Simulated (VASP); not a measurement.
BiO:

```
Bi O
1.0
     1.99990    1.15464    3.12233
    -1.99990    1.15464    3.12233
     0.00000   -2.30928    3.12233
Bi O
1 1
Direct
  0.00727 0.00727 0.00727
  0.26773 0.26773 0.26773
```

The cell comes from a database or a generator and needn't be the stable form of this composition.

| Property | Result |
| --- | --- |
| Program | VASP 6.6.1 |
| Task | relaxation of cell and atoms |
| Functional | PBEsol |
| Potentials or basis | VASP PAW PBE potentials, release 64 (Bi_d, O) |
| Cutoff | 600 eV |
| k mesh | 8 × 8 × 8 |
| Occupations | fermi-dirac, width 0.05 eV |
| Spin | no spin polarisation |

At the start: pressure -2.9 GPa; volume 21.63 Å³/atom.

Question: How do energy, volume and symmetry change on relaxing?

Answer: Over 7 steps the energy falls by 7.3 meV/atom and the volume is 20.88 Å³/atom (-3.5 %); space group R3m (No. 160, to 0.05 Å).

Step by step:
```tsv
step	energy change (eV)	largest force (eV/Å)	pressure (GPa)	volume (Å³)
1	0.0000	0.0356	-2.92	43.26
2	-0.0089	0.0051	2.05	40.84
3	-0.0144	0.0177	-0.01	41.73
4	-0.0144	0.0170	0.03	41.70
5	-0.0145	0.0098	0.06	41.70
6	-0.0145	0.0032	0.07	41.69
7	-0.0145	0.0024	-0.02	41.76
```

Final structure:
```xyz
2
Lattice="1.9789 1.1425 3.0783 -1.9789 1.1425 3.0783 0.0000 -2.2851 3.0783" Properties=species:S:1:pos:R:3 pbc="T T T"
Bi    0.0000    0.0000    0.0704
O     0.0000    0.0000    2.4691
```

Caveat: the PAW data sets were made with another functional, which shifts forces and pressure a little; an odd number of electrons without spin polarisation forces a metal; a magnetic or distorted state may lie lower.

Cost: the PBEsol cell relaxation behind this (2 atoms in its input) took 84 s of wall time on one MPI rank of AMD EPYC 9R45 (Zen 5). Command: `mpirun -np 1 vasp_std > vasp.out`. The host was shared with other jobs, which can slow a run.
